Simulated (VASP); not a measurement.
# CdSe: relaxation of the cell

CdSe, F-43m (no. 216), 2 atoms in the cell. PBE; PAW potentials Cd, Se (PBE set).

## Input

INCAR.step1:
```
ALGO = Normal
EDIFF = 1E-8
EDIFFG = -0.005
ENCUT = 500
GGA = PE
IBRION = 2
ISIF = 3
ISMEAR = 0
KPAR = 2
LASPH = True
LCHARG = False
LREAL = False
LWAVE = False
NELM = 120
NSW = 60
PREC = Accurate
SIGMA = 0.02
```

INCAR.step2, as INCAR.step1 but for:
```
- EDIFFG = -0.005
- IBRION = 2
+ EDIFFG = -0.001
+ IBRION = 1
```

KPOINTS:
```
k-points
0
Gamma
  10 10 10
```

POSCAR.step1:
```
CdSe
1.0
    0.0000000000      3.0702711986      3.0702711986
    3.0702711986      0.0000000000      3.0702711986
    3.0702711986      3.0702711986      0.0000000000
Cd Se
1 1
Direct
    0.0000000000      0.0000000000      0.0000000000
    0.2500000000      0.2500000000      0.2500000000
```

Commands (each step's output is kept before the next begins):
```
cat potpaw_PBE.64/Cd/POTCAR potpaw_PBE.64/Se/POTCAR > POTCAR
cp INCAR.step1 INCAR
cp POSCAR.step1 POSCAR
mpirun -np 2 vasp_std > vasp.out
cp CONTCAR POSCAR
cp INCAR.step2 INCAR
mpirun -np 2 vasp_std > vasp.out
```

## Result

- Volume (A^3): 59.794
- Pressure left (GPa): 0.00
- Ionic steps: 5
- SCF steps in all: 58

Ionic steps (each pass sets up its plane waves anew for its first cell):

| Pass | Step | Energy (eV) | Volume (A^3/atom) | Pressure (GPa) | SCF steps |
|---|---|---|---|---|---|
| 1 | 1 | -5.49105 | 28.9421 | 1.56 | 14 |
| 1 | 2 | -5.49939 | 30.1408 | -0.38 | 11 |
| 1 | 3 | -5.49999 | 29.8854 | 0.00 | 9 |
| 2 | 4 | -5.50014 | 29.8854 | 0.01 | 16 |
| 2 | 5 | -5.50014 | 29.8968 | -0.00 | 8 |

The volume after each pass is 29.8854, 29.8968 A^3/atom.

VASP 6.6.1 took 36 s on 2 cores (AMD EPYC 9R45 (Zen 5)), a shared host.
